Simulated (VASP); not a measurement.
# LuAl3 (Pm-3m) in VASP: further runs

The runs below take LuAl3 through single point, with PBEsol.

Program: VASP 6.6.1. These are calculated values, not measurements. Logs are shortened: lines on timing, memory, paths and dates and some standing lists are left out, and cuts for length are marked.

## (1) The cell of the first run

The structure is cubic, space group Pm-3m (No. 221). The conventional cell has a = 4.054 Å, b = 4.054 Å, c = 4.054 Å, α = 90.00°, β = 90.00°, γ = 90.00°. Lu (site symmetry m-3m) has 12 Al at 2.87 Å within 3.8 Å. Within 3.8 Å of Al (site symmetry 4/mmm) lie 4 Lu at 2.87 Å and 8 Al at 2.87 Å.

## (2) Single point, PBEsol

Contents of INCAR:

```
ALGO = Normal
EDIFF = 1E-7
ENCUT = 520
GGA = PS
ISIF = 2
ISMEAR = 1
LASPH = T
LCHARG = T
LELF = T
LREAL = F
LVHAR = T
LWAVE = F
NBANDS = 25
NELM = 100
PREC = Accurate
SIGMA = 0.1
```

Contents of KPOINTS:

```
k-points
0
Gamma
  6 6 6
```

Contents of POSCAR:

```
LuAl3
1.0
    4.0542773708      0.0000000000      0.0000000000
    0.0000000000      4.0542773708      0.0000000000
    0.0000000000      0.0000000000      4.0542773708
Lu Al
1 3
Direct
    0.0000000000      0.0000000000      0.0000000000
    0.0000000000      0.5000000000      0.5000000000
    0.5000000000      0.5000000000      0.0000000000
    0.5000000000      0.0000000000      0.5000000000
```

Potentials or basis: VASP PAW PBE potentials, release 64 (Lu, Al).

The run is started by

```console
$ cat potpaw_PBE.64/Lu/POTCAR potpaw_PBE.64/Al/POTCAR > POTCAR
$ mpirun -np 1 vasp_std > vasp.out
```

OUTCAR:

```text
EDIFF = 1E-7
   ENCUT = 520
   GGA = PS
   ISIF = 2
   ISMEAR = 1
   LASPH = T
   LREAL = F
   NELM = 100
   PREC = Accurate

 ion  position               nearest neighbor table
   1  0.000  0.000  0.000-   2 2.87   3 2.87   4 2.87   2 2.87   4 2.87   2 2.87   3 2.87   2 2.87
                             3 2.87   4 2.87   4 2.87   3 2.87
   2  0.000  0.500  0.500-   1 2.87   3 2.87   4 2.87   1 2.87   3 2.87   1 2.87   4 2.87   1 2.87
                             3 2.87   4 2.87   3 2.87   4 2.87
   3  0.500  0.500  0.000-   1 2.87   2 2.87   4 2.87   2 2.87   4 2.87   1 2.87   4 2.87   4 2.87
                             1 2.87   2 2.87   2 2.87   1 2.87
   4  0.500  0.000  0.500-   1 2.87   2 2.87   3 2.87   1 2.87   3 2.87   2 2.87   3 2.87   3 2.87
                             1 2.87   2 2.87   1 2.87   2 2.87

  LATTYP: Found a simple cubic cell.
 ALAT       =     4.0542773708

  Lattice vectors:

 A1 = (   4.0542773708,   0.0000000000,   0.0000000000)
 A2 = (   0.0000000000,   4.0542773708,   0.0000000000)
 A3 = (   0.0000000000,   0.0000000000,   4.0542773708)

Analysis of symmetry for initial positions (statically):
=====================================================================
 Subroutine PRICEL returns:
 Original cell was already a primitive cell.

 Routine SETGRP: Setting up the symmetry group for a
 simple cubic supercell.

 Subroutine GETGRP returns: Found 48 space group operations
 (whereof 48 operations were pure point group operations)
 out of a pool of 48 trial point group operations.

The static configuration has the point symmetry O_h .

Analysis of symmetry for dynamics (positions and initial velocities):
=====================================================================
 Subroutine PRICEL returns:
 Original cell was already a primitive cell.

 Routine SETGRP: Setting up the symmetry group for a
 simple cubic supercell.

 Subroutine GETGRP returns: Found 48 space group operations
 (whereof 48 operations were pure point group operations)
 out of a pool of 48 trial point group operations.

The dynamic configuration has the point symmetry O_h .

 Subroutine INISYM returns: Found 48 space group operations
 (whereof 48 operations are pure point group operations),
 and found     1 'primitive' translations

----------------------------------------------------------------------------------------

                                     Primitive cell

  volume of cell :      66.6408

  direct lattice vectors                    reciprocal lattice vectors
     4.054277371  0.000000000  0.000000000     0.246653080  0.000000000  0.000000000
     0.000000000  4.054277371  0.000000000     0.000000000  0.246653080  0.000000000
     0.000000000  0.000000000  4.054277371     0.000000000  0.000000000  0.246653080

  length of vectors
     4.054277371  4.054277371  4.054277371     0.246653080  0.246653080  0.246653080

  position of ions in fractional coordinates (direct lattice)
     0.000000000  0.000000000  0.000000000
     0.000000000  0.500000000  0.500000000
     0.500000000  0.500000000  0.000000000
     0.500000000  0.000000000  0.500000000

  ion indices of the primitive-cell ions
   primitive index   ion index
                 1           1
                 2           2
                 3           3
                 4           4

----------------------------------------------------------------------------------------

 KPOINTS: k-points

Automatic generation of k-mesh.
 Grid dimensions read from file:
 generate k-points for:    6    6    6

 Generating k-lattice:

  Cartesian coordinates                     Fractional coordinates (reciprocal lattice)
     0.041108847  0.000000000  0.000000000     0.166666667  0.000000000  0.000000000
     0.000000000  0.041108847  0.000000000     0.000000000  0.166666667  0.000000000
     0.000000000  0.000000000  0.041108847     0.000000000  0.000000000  0.166666667

  Length of vectors
     0.041108847  0.041108847  0.041108847

  Shift w.r.t. Gamma in fractional coordinates (k-lattice)
     0.000000000  0.000000000  0.000000000

 Subroutine IBZKPT returns following result:
 ===========================================

 Found     20 irreducible k-points:

 Following reciprocal coordinates:
            Coordinates               Weight
  0.000000  0.000000  0.000000      1.000000
  0.166667  0.000000  0.000000      6.000000
  0.333333  0.000000  0.000000      6.000000
  0.500000  0.000000  0.000000      3.000000
  0.166667  0.166667  0.000000     12.000000
  0.333333  0.166667  0.000000     24.000000
[... 12 lines left out ...]
  0.500000  0.500000  0.333333      6.000000
  0.500000  0.500000  0.500000      1.000000
   k-points           NKPTS =     20   k-points in BZ     NKDIM =     20   number of bands    NBANDS=     25
   number of dos      NEDOS =    301   number of ions     NIONS =      4
   total plane-waves  NPLWV =  27000
   dimension x,y,z NGX =    30 NGY =   30 NGZ =   30
   dimension x,y,z NGXF=    60 NGYF=   60 NGZF=   60
   ions per type =               1   3
   NGX,Y,Z   is equivalent  to a cutoff of  12.30, 12.30, 12.30 a.u.
   NGXF,Y,Z  is equivalent  to a cutoff of  24.60, 24.60, 24.60 a.u.
 SYSTEM =  unknown system
   PREC   = accura    normal or accurate (medium, high low for compatibility)
   ISTART =      0    job   : 0-new  1-cont  2-samecut
   ICHARG =      2    charge: 1-file 2-atom 10-const
   ISPIN  =      1    spin polarized calculation?
   LNONCOLLINEAR =      F non collinear calculations
   LSORBIT =      F    spin-orbit coupling
   LASPH  =      T    aspherical Exc in radial PAW
   ENCUT  =  520.0 eV  38.22 Ry    6.18 a.u.   7.54  7.54  7.54*2*pi/ulx,y,z
   NELM   =    100;   NELMIN=  2; NELMDL= -5     # of ELM steps
   EDIFF  = 0.1E-06   stopping-criterion for ELM
   LREAL  =      F    real-space projection
   EDIFFG = 0.1E-05   stopping-criterion for IOM
   NSW    =      0    number of steps for IOM
   IBRION =     -1    ionic relax: 0-MD 1-quasi-New 2-CG
   NFREE  =      0    steps in history (QN), initial steepest desc. (CG)
   ISIF   =      2    stress and relaxation
   ISYM   =      2    0-nonsym 1-usesym 2-fastsym
   POTIM  = 0.5000    time-step for ionic-motion
   TEBEG  =    0.0;   TEEND  =   0.0 temperature during run
   PSTRESS=    0.0 pullay stress
   NELECT =      34.0000    total number of electrons
   NUPDOWN=      -1.0000    fix difference up-down
   EMIN   =  10.00;   EMAX   =-10.00  energy-range for DOS
   EFERMI =   0.00;   METHOD = LEGACY
   ISMEAR =     1;   SIGMA  =   0.10  broadening in eV -4-tet -1-fermi 0-gaus
   EFERMI_NEDOS =   21; number of points for ismear=-14 and -15
   IALGO  =     38    algorithm
   IMIX   =      4    mixing-type and parameters
     AMIX     =   0.40;   BMIX     =  1.00
     AMIX_MAG =   1.60;   BMIX_MAG =  1.00
  volume/ion in A,a.u.               =      16.66       112.43
  Fermi-wavevector in a.u.,A,eV,Ry     =   1.308140  2.472027 23.282714  1.711231
  Thomas-Fermi vector in A             =   2.438827
   LORBIT       =      0    0 simple, 1 ext, 2 COOP (PROOUT), +10 PAW based schemes
   GGA     = PS    functional components
   LHFCALC =     F    Hartree Fock is set to
   AEXX    =    0.0000 exact exchange contribution
   IVDW    =     0    specifies the selected vdW correction
   LEPSILON=     F    determine dielectric tensor
   LRPA    =     F    only Hartree local field effects (RPA)
 non-spin polarized calculation
 Methfessel and Paxton  Order N= 1 SIGMA  =   0.10
  energy-cutoff  :      520.00
  volume of cell :       66.64
 maximum number of plane-waves:      1856
   NGX = 15   NGY = 15   NGZ = 15

 number of electron      34.0000031 magnetization

 Free energy of the ion-electron system (eV)
  ---------------------------------------------------
  ext. energy  EPLUGINS =         0.00000000
  ---------------------------------------------------
  free energy    TOTEN  =       -18.84065080 eV

  energy without entropy =      -18.83938483  energy(sigma->0) =      -18.84022881

 E-fermi :   7.1248     XC(G=0): -11.1658

 val. band max:        7.0788993353   @ k =   0.5000   0.3333   0.1667
 cond. band min:       7.1378079918   @ k =   0.1667   0.1667   0.0000
 fundamental gap:      0.0589086565
 Fermi energy:         7.1247699454

 k-point     1 :       0.0000    0.0000    0.0000
  band No.  band energies     occupation
      1     -48.4754      2.00000
      2     -19.2435      2.00000
      3     -19.2435      2.00000
      4     -19.2435      2.00000
      5      -3.3676      2.00000
      6       2.4384      2.00000
[... 17 lines left out ...]
     24      12.2312      0.00000
     25      13.7114      0.00000

 k-point     2 :       0.1667    0.0000    0.0000
  band No.  band energies     occupation
      1     -48.4751      2.00000
      2     -19.2642      2.00000
      3     -19.2419      2.00000
      4     -19.2419      2.00000
      5      -3.0753      2.00000
      6       2.3789      2.00000
[... 17 lines left out ...]
     24      13.1250      0.00000
     25      14.0423      0.00000

 k-point     3 :       0.3333    0.0000    0.0000
  band No.  band energies     occupation
      1     -48.4745      2.00000
      2     -19.3051      2.00000
      3     -19.2386      2.00000
      4     -19.2386      2.00000
      5      -2.2325      2.00000
      6       0.8113      2.00000
[... 17 lines left out ...]
     24      12.9742      0.00000
     25      12.9742      0.00000

 k-point     4 :       0.5000    0.0000    0.0000
  band No.  band energies     occupation
      1     -48.4742      2.00000
      2     -19.3253      2.00000
      3     -19.2370      2.00000
      4     -19.2370      2.00000
      5      -1.0735      2.00000
      6      -0.7212      2.00000
[... 17 lines left out ...]
     24      12.4674      0.00000
     25      12.6789      0.00000
[... 365 lines left out ...]
 k-point    18 :       0.5000    0.3333    0.3333
  band No.  band energies     occupation
      1     -48.4725      2.00000
      2     -19.3077      2.00000
      3     -19.2878      2.00000
      4     -19.2858      2.00000
      5       0.3207      2.00000
      6       1.3300      2.00000
[... 17 lines left out ...]
     24      13.5184      0.00000
     25      14.3946      0.00000

 k-point    19 :       0.5000    0.5000    0.3333
  band No.  band energies     occupation
      1     -48.4722      2.00000
      2     -19.3048      2.00000
      3     -19.3048      2.00000
      4     -19.2843      2.00000
      5       0.8979      2.00000
      6       1.7642      2.00000
[... 17 lines left out ...]
     24      13.2397      0.00000
     25      16.1037      0.00000

 k-point    20 :       0.5000    0.5000    0.5000
  band No.  band energies     occupation
      1     -48.4719      2.00000
      2     -19.3020      2.00000
      3     -19.3020      2.00000
      4     -19.3020      2.00000
      5       1.8634      2.00000
      6       1.8634      2.00000
[... 17 lines left out ...]
     24      13.6202      0.00000
     25      17.9256      0.00000

------------------------ aborting loop because EDIFF is reached ----------------------------------------

  FORCE on cell =-STRESS in cart. coord.  units (eV):
  Direction    XX          YY          ZZ          XY          YZ          ZX
  --------------------------------------------------------------------------------------
  -------------------------------------------------------------------------------------
  Total        2.7810176      2.7810176      2.7810176      0.0000000     -0.0000000      0.0000000
  in kB       66.8611674     66.8611674     66.8611674      0.0000000     -0.0000000      0.0000000
  external PRESSURE =      66.8611674 kB  Pullay stress =       0.0000000 kB

 VOLUME and BASIS-vectors are now :
 -----------------------------------------------------------------------------
  energy-cutoff  :      520.00
  volume of cell :       66.64
      direct lattice vectors                 reciprocal lattice vectors
     4.054277371  0.000000000  0.000000000     0.246653080  0.000000000  0.000000000
     0.000000000  4.054277371  0.000000000     0.000000000  0.246653080  0.000000000
     0.000000000  0.000000000  4.054277371     0.000000000  0.000000000  0.246653080

 POSITION                                       TOTAL-FORCE (eV/Angst)
 -----------------------------------------------------------------------------------
      0.00000      0.00000      0.00000         0.000000      0.000000      0.000000
      0.00000      2.02714      2.02714         0.000000      0.000000      0.000000
      2.02714      2.02714      0.00000         0.000000      0.000000      0.000000
      2.02714      0.00000      2.02714         0.000000      0.000000      0.000000
 -----------------------------------------------------------------------------------
    total drift:                                0.000000      0.000000     -0.000000

  FREE ENERGIE OF THE ION-ELECTRON SYSTEM (eV)
  ---------------------------------------------------
  free  energy   TOTEN  =       -18.8406508022 eV

  energy  without entropy=      -18.8393848268  energy(sigma->0) =      -18.84022881
```

It took 29 s on 1 thread of Intel Xeon Platinum 8488C (Sapphire Rapids), shared host; peak memory 0.19 GiB.

Results:

| Item | Value |
| --- | --- |
| Free energy | -18.8407 eV |
| Pressure | 6.7 GPa |
| Band gap on the k mesh | zero (bands 17 and 18 overlap by 3.52 eV) |

Levels at points of the mesh, in eV from the Fermi level:
| k point | band 13 | band 14 | band 15 | band 16 | band 17 | band 18 | band 19 | band 20 | band 21 | band 22 |
| --- | --- | --- | --- | --- | --- | --- | --- | --- | --- | --- |
| (0.00, 0.00, 0.00) | -3.18 | -3.18 | -1.70 | -1.70 | -1.70 | 0.92 | 1.69 | 1.69 | 1.69 | 5.11 |
| (0.50, 0.00, 0.00) | -4.64 | -2.12 | -2.12 | -2.03 | 0.82 | 1.24 | 1.24 | 1.45 | 2.33 | 2.92 |
| (0.50, 0.50, 0.00) | -4.64 | -4.63 | -4.63 | -0.84 | -0.84 | 1.06 | 1.49 | 2.63 | 3.44 | 3.44 |
| (0.50, 0.50, 0.50) | -4.66 | -4.66 | -4.27 | -2.69 | -2.69 | -2.69 | 0.41 | 4.20 | 4.20 | 6.50 |

Caveat: the cell stands under pressure; the PAW data sets were made with another functional, which shifts forces and pressure a little; spin-orbit coupling is left out, which moves the levels of the heavy elements.

[end of part 1 of 2]
